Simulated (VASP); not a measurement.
# SrAl2H2 in VASP: further runs

The runs below take SrAl2H2 through single point, with r2SCAN.

All numbers are computed with VASP 6.6.1; they aren't measurements. Logs are shortened: lines on timing, memory, paths and dates and some standing lists are left out, and cuts for length are marked.

### 1 The cell of the first run

The typed cell holds 5 atoms: a = 4.522 Å, b = 4.522 Å, c = 4.718 Å, α = 90.00°, β = 90.00°, γ = 120.00°.

### 2 Single point, r2SCAN

POSCAR

```
SrAl2H2
1.0
    4.5216366600      0.0000000000      0.0000000000
   -2.2608183300      3.9158474600      0.0000000000
    0.0000000000      0.0000000000      4.7175779100
H Al Sr
2 2 1
Direct
    0.3333000000      0.6667000000      0.0976000000
    0.6667000000      0.3333000000      0.9024000000
    0.3333000000      0.6667000000      0.4589000000
    0.6667000000      0.3333000000      0.5411000000
    0.0000000000      0.0000000000      0.0000000000
```

INCAR.step1

```
SYSTEM = SrAl2H2
PREC     = Accurate       ! precision mode
ENCUT    = 520            ! plane-wave cutoff, eV
ISMEAR   = -1             ! smearing method
SIGMA    = 0.0586         ! smearing width, eV
LREAL    = .False.        ! projectors in reciprocal space
LASPH    = .True.         ! aspherical terms in the spheres
NELM     = 60             ! most SCF steps
NBANDS   = 17             ! bands
GGA      = PE             ! functional
ALGO     = Normal         ! electronic algorithm
EDIFF    = 1E-4           ! SCF threshold, eV
LWAVE    = .True.         ! write WAVECAR
LCHARG   = .False.        ! write CHGCAR
```

INCAR.step2

```
SYSTEM = SrAl2H2
PREC     = Accurate       ! precision mode
ENCUT    = 520            ! plane-wave cutoff, eV
EDIFF    = 1E-6           ! SCF threshold, eV
ISMEAR   = -1             ! smearing method
SIGMA    = 0.0586         ! smearing width, eV
LREAL    = .False.        ! projectors in reciprocal space
LASPH    = .True.         ! aspherical terms in the spheres
NELM     = 60             ! most SCF steps
ALGO     = Normal         ! electronic algorithm
ISIF     = 2              ! what is computed and relaxed
LWAVE    = .False.        ! write WAVECAR
LCHARG   = .False.        ! write CHGCAR
METAGGA  = R2SCAN         ! meta-GGA
LMIXTAU  = .True.       
NBANDS   = 17             ! bands
ISTART   = 1
```

KPOINTS

```
regular mesh
0
Gamma
  5 5 4
  0 0 0
```

Potentials or basis: VASP PAW PBE potentials, release 64 (H, Al, Sr_sv).

Run with:

```
cat potpaw_PBE.64/H/POTCAR potpaw_PBE.64/Al/POTCAR potpaw_PBE.64/Sr_sv/POTCAR > POTCAR
cp INCAR.step1 INCAR
mpirun -np 1 vasp_std > vasp.out
cp INCAR.step2 INCAR
mpirun -np 1 vasp_std > vasp.out
```

OUTCAR:

```text
SYSTEM = SrAl2H2
   PREC = Accurate
   ENCUT = 520
   EDIFF = 1E-6
   ISMEAR = -1
   LREAL = .False.
   LASPH = .True.
   NELM = 60
   ISIF = 2
   METAGGA = R2SCAN
   ISTART = 1

 ion  position               nearest neighbor table
   1  0.333  0.667  0.098-   3 1.70   5 2.65   5 2.65   5 2.65
   2  0.667  0.333  0.902-   4 1.70   5 2.65   5 2.65   5 2.65
   3  0.333  0.667  0.459-   1 1.70   4 2.64   4 2.64   4 2.64   5 3.39   5 3.39   5 3.39   5 3.65
                             5 3.65   5 3.65
   4  0.667  0.333  0.541-   2 1.70   3 2.64   3 2.64   3 2.64   5 3.39   5 3.39   5 3.39   5 3.65
                             5 3.65   5 3.65
   5  0.000  0.000  0.000-   1 2.65   2 2.65   1 2.65   2 2.65   2 2.65   1 2.65   3 3.39   4 3.39
                             4 3.39   3 3.39   4 3.39   3 3.39   4 3.65   3 3.65   3 3.65   4 3.65

  LATTYP: Found a hexagonal cell.
 ALAT       =     4.5216366600
 C/A-ratio  =     1.0433341431

  Lattice vectors:

 A1 = (   4.5216366600,   0.0000000000,   0.0000000000)
 A2 = (  -2.2608183300,   3.9158474600,   0.0000000000)
 A3 = (   0.0000000000,   0.0000000000,   4.7175779100)

Analysis of symmetry for initial positions (statically):
=====================================================================
 Subroutine PRICEL returns:
 Original cell was already a primitive cell.

 Routine SETGRP: Setting up the symmetry group for a
 hexagonal supercell.

 Subroutine GETGRP returns: Found  4 space group operations
 (whereof  4 operations were pure point group operations)
 out of a pool of 24 trial point group operations.

The static configuration has the point symmetry C_2h.

Analysis of symmetry for dynamics (positions and initial velocities):
=====================================================================
 Subroutine PRICEL returns:
 Original cell was already a primitive cell.

 Routine SETGRP: Setting up the symmetry group for a
 hexagonal supercell.

 Subroutine GETGRP returns: Found  4 space group operations
 (whereof  4 operations were pure point group operations)
 out of a pool of 24 trial point group operations.

The dynamic configuration has the point symmetry C_2h.

 Subroutine INISYM returns: Found  4 space group operations
 (whereof  4 operations are pure point group operations),
 and found     1 'primitive' translations

----------------------------------------------------------------------------------------

                                     Primitive cell

  volume of cell :      83.5296

  direct lattice vectors                    reciprocal lattice vectors
     4.521636660  0.000000000  0.000000000     0.221158858  0.127686281  0.000000000
    -2.260818330  3.915847460  0.000000000     0.000000000  0.255372562  0.000000000
     0.000000000  0.000000000  4.717577910     0.000000000  0.000000000  0.211973182

  length of vectors
     4.521636660  4.521632543  4.717577910     0.255372330  0.255372562  0.211973182

  position of ions in fractional coordinates (direct lattice)
     0.333300000  0.666700000  0.097600000
     0.666700000  0.333300000  0.902400000
     0.333300000  0.666700000  0.458900000
     0.666700000  0.333300000  0.541100000
     0.000000000  0.000000000  0.000000000

  ion indices of the primitive-cell ions
   primitive index   ion index
                 1           1
                 2           2
                 3           3
                 4           4
                 5           5

----------------------------------------------------------------------------------------

 KPOINTS: regular mesh

Automatic generation of k-mesh.
 Grid dimensions read from file:
 generate k-points for:    5    5    4

 Generating k-lattice:

  Cartesian coordinates                     Fractional coordinates (reciprocal lattice)
     0.044231772  0.025537256  0.000000000     0.200000000  0.000000000  0.000000000
     0.000000000  0.051074512  0.000000000     0.000000000  0.200000000  0.000000000
     0.000000000  0.000000000  0.052993295     0.000000000  0.000000000  0.250000000

  Length of vectors
     0.051074466  0.051074512  0.052993295

  Shift w.r.t. Gamma in fractional coordinates (k-lattice)
     0.000000000  0.000000000  0.000000000

 Subroutine IBZKPT returns following result:
 ===========================================

 Found     33 irreducible k-points:

 Following reciprocal coordinates:
            Coordinates               Weight
  0.000000  0.000000  0.000000      1.000000
  0.200000  0.000000  0.000000      4.000000
 -0.200000  0.200000  0.000000      2.000000
  0.400000  0.000000  0.000000      4.000000
 -0.400000  0.400000  0.000000      2.000000
  0.200000  0.200000  0.000000      2.000000
[... 16 lines left out ...]
  0.400000  0.400000  0.250000      4.000000
 -0.400000 -0.200000  0.250000      4.000000
 [... further k-points ...]
   k-points           NKPTS =     33   k-points in BZ     NKDIM =     33   number of bands    NBANDS=     17
   number of dos      NEDOS =    301   number of ions     NIONS =      5
   total plane-waves  NPLWV =  46656
   dimension x,y,z NGX =    36 NGY =   36 NGZ =   36
   dimension x,y,z NGXF=    72 NGYF=   72 NGZF=   72
   ions per type =               2   2   1
   NGX,Y,Z   is equivalent  to a cutoff of  13.24, 13.24, 12.69 a.u.
   NGXF,Y,Z  is equivalent  to a cutoff of  26.47, 26.47, 25.37 a.u.
 SYSTEM =  SrAl2H2
   PREC   = accura    normal or accurate (medium, high low for compatibility)
   ISTART =      1    job   : 0-new  1-cont  2-samecut
   ICHARG =      0    charge: 1-file 2-atom 10-const
   ISPIN  =      1    spin polarized calculation?
   LNONCOLLINEAR =      F non collinear calculations
   LSORBIT =      F    spin-orbit coupling
   LASPH  =      T    aspherical Exc in radial PAW
   ENCUT  =  520.0 eV  38.22 Ry    6.18 a.u.   8.41  8.41  8.77*2*pi/ulx,y,z
   NELM   =     60;   NELMIN=  2; NELMDL=  0     # of ELM steps
   EDIFF  = 0.1E-05   stopping-criterion for ELM
   LREAL  =      F    real-space projection
   EDIFFG = 0.1E-04   stopping-criterion for IOM
   NSW    =      0    number of steps for IOM
   IBRION =     -1    ionic relax: 0-MD 1-quasi-New 2-CG
   NFREE  =      0    steps in history (QN), initial steepest desc. (CG)
   ISIF   =      2    stress and relaxation
   ISYM   =      2    0-nonsym 1-usesym 2-fastsym
   POTIM  = 0.5000    time-step for ionic-motion
   TEBEG  =    0.0;   TEEND  =   0.0 temperature during run
   PSTRESS=    0.0 pullay stress
   NELECT =      18.0000    total number of electrons
   NUPDOWN=      -1.0000    fix difference up-down
   EMIN   =  10.00;   EMAX   =-10.00  energy-range for DOS
   EFERMI =   0.00;   METHOD = LEGACY
   ISMEAR =    -1;   SIGMA  =   0.06  broadening in eV -4-tet -1-fermi 0-gaus
   EFERMI_NEDOS =   21; number of points for ismear=-14 and -15
   IALGO  =     38    algorithm
   IMIX   =      4    mixing-type and parameters
     AMIX     =   0.40;   BMIX     =  1.00
     AMIX_MAG =   1.60;   BMIX_MAG =  1.00
  volume/ion in A,a.u.               =      16.71       112.74
  Fermi-wavevector in a.u.,A,eV,Ry     =   0.981489  1.854746 13.106777  0.963321
  Thomas-Fermi vector in A             =   2.112500
   LORBIT       =      0    0 simple, 1 ext, 2 COOP (PROOUT), +10 PAW based schemes
   METAGGA = R2SCAN    functional components
   LHFCALC =     F    Hartree Fock is set to
   AEXX    =    0.0000 exact exchange contribution
   IVDW    =     0    specifies the selected vdW correction
   LEPSILON=     F    determine dielectric tensor
   LRPA    =     F    only Hartree local field effects (RPA)
 non-spin polarized calculation
  energy-cutoff  :      520.00
  volume of cell :       83.53
 maximum number of plane-waves:      2286
 NGX is ok and might be reduce to    36
   NGX = 17   NGY = 17   NGZ = 17

 number of electron      18.0000000 magnetization

 Free energy of the ion-electron system (eV)
  ---------------------------------------------------
  ext. energy  EPLUGINS =         0.00000000
  ---------------------------------------------------
  free energy    TOTEN  =       -37.32390820 eV

  energy without entropy =      -37.31895637  energy(sigma->0) =      -37.32143228

 E-fermi :   4.1626     XC(G=0):  -9.4922

 val. band max:        3.9196459504   @ k =   0.0000   0.0000   0.2500
 cond. band min:       4.2003617420   @ k =  -0.4000   0.4000   0.0000
 fundamental gap:      0.2807157916
 Fermi energy:         4.1626131507

 k-point     1 :       0.0000    0.0000    0.0000
  band No.  band energies     occupation
      1     -33.0939      2.00000
      2     -14.5136      2.00000
      3     -14.4540      2.00000
      4     -14.4540      2.00000
      5      -5.0786      2.00000
      6      -0.4591      2.00000
[... 9 lines left out ...]
     16       8.9155      0.00000
     17       8.9163      0.00000

 k-point     2 :       0.2000    0.0000    0.0000
  band No.  band energies     occupation
      1     -33.0920      2.00000
      2     -14.5075      2.00000
      3     -14.5032      2.00000
      4     -14.4629      2.00000
      5      -4.6692      2.00000
      6      -1.0193      2.00000
[... 9 lines left out ...]
     16       9.2392      0.00000
     17       9.8056      0.00000

 k-point     3 :      -0.2000    0.2000    0.0000
  band No.  band energies     occupation
      1     -33.0920      2.00000
      2     -14.5075      2.00000
      3     -14.5033      2.00000
      4     -14.4629      2.00000
      5      -4.6692      2.00000
      6      -1.0191      2.00000
[... 392 lines left out ...]
 k-point    23 :       0.4000    0.4000    0.2500
  band No.  band energies     occupation
      1     -33.0872      2.00000
      2     -14.5701      2.00000
      3     -14.5171      2.00000
      4     -14.5078      2.00000
      5      -2.8478      2.00000
      6      -2.3230      2.00000
[... 9 lines left out ...]
     16      10.3747      0.00000
     17      10.6394      0.00000

 k-point    24 :      -0.4000   -0.2000    0.2500
  band No.  band energies     occupation
      1     -33.0872      2.00000
      2     -14.5700      2.00000
      3     -14.5171      2.00000
      4     -14.5078      2.00000
      5      -2.8469      2.00000
      6      -2.3240      2.00000
[... 9 lines left out ...]
     16      10.3748      0.00000
     17      10.6395      0.00000

 [... further k-points ...]

------------------------ aborting loop because EDIFF is reached ----------------------------------------

  FORCE on cell =-STRESS in cart. coord.  units (eV):
  Direction    XX          YY          ZZ          XY          YZ          ZX
  --------------------------------------------------------------------------------------
  -------------------------------------------------------------------------------------
  Total        0.0475922      0.0493607      0.0637931      0.0015316      0.0004437     -0.0007684
  in kB        0.9128643      0.9467846      1.2236122      0.0293778      0.0085098     -0.0147391
  external PRESSURE =       1.0277537 kB  Pullay stress =       0.0000000 kB

 VOLUME and BASIS-vectors are now :
 -----------------------------------------------------------------------------
  energy-cutoff  :      520.00
  volume of cell :       83.53
      direct lattice vectors                 reciprocal lattice vectors
     4.521636660  0.000000000  0.000000000     0.221158858  0.127686281  0.000000000
    -2.260818330  3.915847460  0.000000000     0.000000000  0.255372562  0.000000000
     0.000000000  0.000000000  4.717577910     0.000000000  0.000000000  0.211973182

 POSITION                                       TOTAL-FORCE (eV/Angst)
 -----------------------------------------------------------------------------------
     -0.00023      2.61070      0.46044         0.000358     -0.000207      0.063845
      2.26104      1.30515      4.25714        -0.000358      0.000207     -0.063845
     -0.00023      2.61070      2.16490         0.002942     -0.001698     -0.033344
      2.26104      1.30515      2.55268        -0.002942      0.001698      0.033344
      0.00000      0.00000      0.00000        -0.000000      0.000000      0.000000
 -----------------------------------------------------------------------------------
    total drift:                               -0.000000     -0.000000      0.000000

  FREE ENERGIE OF THE ION-ELECTRON SYSTEM (eV)
  ---------------------------------------------------
  free  energy   TOTEN  =       -37.3239082009 eV

  energy  without entropy=      -37.3189563653  energy(sigma->0) =      -37.32143228
```

Run time: 4.6 min. Hardware: 1 thread of Oxide Virtual Turin-like, shared host; peak memory 0.21 GiB.

What came out:

```yaml
Free_energy: -37.3239 eV
Pressure: 0.1 GPa
Largest_force: 0.064 eV/Å
Band_gap_on_the_k_mesh: zero (bands 9 and 10 overlap by 0.30 eV)
```

Forces on the atoms (eV/Å):
```
H    0.000  0.000  0.064
H    0.000  0.000 -0.064
Al   0.003 -0.002 -0.033
Al  -0.003  0.002  0.033
Sr   0.000  0.000  0.000
```

Caveat: the PAW data sets were made with another functional, which shifts forces and pressure a little.

### 3 Single point, r2SCAN

POSCAR is that of step 2.

INCAR.step1

```
PREC = Accurate
ENCUT = 520
ISMEAR = -1
SIGMA = 0.0586
LREAL = False
LASPH = True
NELM = 60
NBANDS = 17
GGA = PE
ALGO = Normal
EDIFF = 1E-4
LWAVE = True
LCHARG = False
```

INCAR.step2

```
PREC = Accurate
ENCUT = 520
EDIFF = 1E-7
ISMEAR = -1
SIGMA = 0.0586
LREAL = False
LASPH = True
NELM = 60
ALGO = Normal
ISIF = 2
LWAVE = False
LCHARG = False
METAGGA = R2SCAN
LMIXTAU = True
NBANDS = 17
ISTART = 1
```

KPOINTS

```
Automatic mesh
0
Gamma
  5 5 4
```

Potentials or basis: VASP PAW PBE potentials, release 64 (H, Al, Sr_sv).

Run with:

```
cat potpaw_PBE.64/H/POTCAR potpaw_PBE.64/Al/POTCAR potpaw_PBE.64/Sr_sv/POTCAR > POTCAR
cp INCAR.step1 INCAR
mpirun -np 1 vasp_std > vasp.out
cp INCAR.step2 INCAR
mpirun -np 1 vasp_std > vasp.out
```

Run time: 5.4 min. Hardware: 1 thread of Oxide Virtual Turin-like, shared host; peak memory 0.21 GiB.

The run converged. Its results:

```
Free energy            : -37.3239 eV
Pressure               : 0.1 GPa
Largest force          : 0.064 eV/Å
Band gap on the k mesh : zero (bands 9 and 10 overlap by 0.30 eV)
```

Forces in eV/Å, atoms in the order of the input:
```
H    0.000  0.000  0.064
H    0.000  0.000 -0.064
Al   0.003 -0.002 -0.033
Al  -0.003  0.002  0.033
Sr   0.000  0.000  0.000
```

Levels at points of the mesh, in eV from the Fermi level:
```
           k point  band 7  band 8  band 9  band 10  band 11  band 12
(0.00, 0.00, 0.00)   -3.60   -0.58   -0.58     0.45     2.84     2.84
(0.00, 0.00, 0.50)   -2.77    0.34    0.34     1.25     1.25     1.82
```

Caveat: the PAW data sets were made with another functional, which shifts forces and pressure a little.

### 4 Single point, r2SCAN

POSCAR is that of step 3.

INCAR.step1

```
SYSTEM = SrAl2H2
PREC = Accurate
ENCUT = 520
ISMEAR = -1
SIGMA = 0.0586
LREAL = .FALSE.
LASPH = .TRUE.
NELM = 60
NBANDS = 17
GGA = PE
ALGO = Normal
EDIFF = 1E-4
LWAVE = .TRUE.
LCHARG = .FALSE.
```

INCAR.step2

```
SYSTEM = SrAl2H2
PREC = Accurate
ENCUT = 520
EDIFF = 1E-7
ISMEAR = -1
SIGMA = 0.0586
LREAL = .FALSE.
LASPH = .TRUE.
NELM = 60
ALGO = Normal
ISIF = 2
LWAVE = .FALSE.
LCHARG = .FALSE.
METAGGA = R2SCAN
LMIXTAU = .TRUE.
NBANDS = 17
ISTART = 1
```

KPOINTS

```
Automatic mesh
0
G
  8 8 6
  0 0 0
```

Run with:

```
cat potpaw_PBE.64/H/POTCAR potpaw_PBE.64/Al/POTCAR potpaw_PBE.64/Sr_sv/POTCAR > POTCAR
cp INCAR.step1 INCAR
mpirun -np 1 vasp_std > vasp.out
cp INCAR.step2 INCAR
mpirun -np 1 vasp_std > vasp.out
```

It took 18 min on 1 thread of Oxide Virtual Turin-like, shared host; peak memory 0.31 GiB.

It converged, with:

* Free energy: -37.3474 eV
* Pressure: 0.2 GPa
* Largest force: 0.073 eV/Å
* Band gap on the k mesh: zero (bands 9 and 10 overlap by 0.46 eV)

Forces in eV/Å, atoms in the order of the input:
```
H    0.000  0.000  0.073
H    0.000  0.000 -0.073
Al   0.003 -0.002 -0.025
Al  -0.003  0.002  0.025
Sr   0.000  0.000  0.000
```

Levels at points of the mesh, in eV from the Fermi level:
```csv
k point,band 5,band 6,band 7,band 8,band 9,band 10,band 11,band 12,band 13,band 14
"(0.00, 0.00, 0.00)",-9.25,-4.64,-3.62,-0.59,-0.58,0.44,2.83,2.84,4.10,4.10
"(0.50, 0.00, 0.00)",-7.38,-6.76,-3.11,-2.18,-1.15,-0.12,2.37,2.61,2.99,4.64
"(0.50, 0.50, 0.00)",-7.38,-6.76,-3.11,-2.18,-1.16,-0.12,2.37,2.61,2.99,4.64
"(0.00, 0.00, 0.50)",-7.87,-7.28,-2.79,0.33,0.34,1.24,1.24,1.81,2.06,2.06
"(0.50, 0.00, 0.50)",-6.97,-6.09,-4.39,-3.97,-1.49,1.52,3.07,4.08,5.00,5.06
"(0.50, 0.50, 0.50)",-6.97,-6.09,-4.39,-3.97,-1.49,1.52,3.07,4.07,5.00,5.06
```

Caveat: the PAW data sets were made with another functional, which shifts forces and pressure a little.

The gap in the log of VASP goes by the Fermi energy; the results here count the filled bands.